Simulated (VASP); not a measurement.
A run of VASP 6.6.1:

The input INCAR:

```
ALGO = Normal ; EDIFF = 1E-7
EDIFFG = -0.01 ; ENCUT = 600
IBRION = 2 ; ISIF = 3
ISMEAR = 1 ; LASPH = True
LCHARG = False ; LMIXTAU = True
LREAL = False ; LWAVE = False
METAGGA = SCAN ; NELM = 80
NSW = 60 ; PREC = Accurate
SIGMA = 0.1
```

The input KPOINTS:

```
k-points
0
Gamma
  11 11 6
```

File POSCAR:

```
IrRu
1.0
    2.7249110840      0.0000000000      0.0000000000
   -1.3624555420      2.3598422218      0.0000000000
    0.0000000000      0.0000000000      4.3306976446
Ir Ru
1 1
Direct
    0.0000000000      0.0000000000      0.5000000000
    0.6666666667      0.3333333333      0.0000000000
```

Potentials or basis: VASP PAW PBE potentials, release 64 (Ir, Ru_pv).

Run with:

```bash
$ cat potpaw_PBE.64/Ir/POTCAR potpaw_PBE.64/Ru_pv/POTCAR > POTCAR
$ mpirun -np 1 vasp_std > vasp.out
```

Hardware: 1 thread of Intel(R) Xeon(R) 6975P-C (Granite Rapids), on a shared host.

Task: How long does it take, and how much memory?

Result: Wall time 4.9 min on 1 thread of Intel(R) Xeon(R) 6975P-C (Granite Rapids) (shared host), peak memory 0.22 GiB. Counts: scf iterations 103, k points 64, ion steps 7.
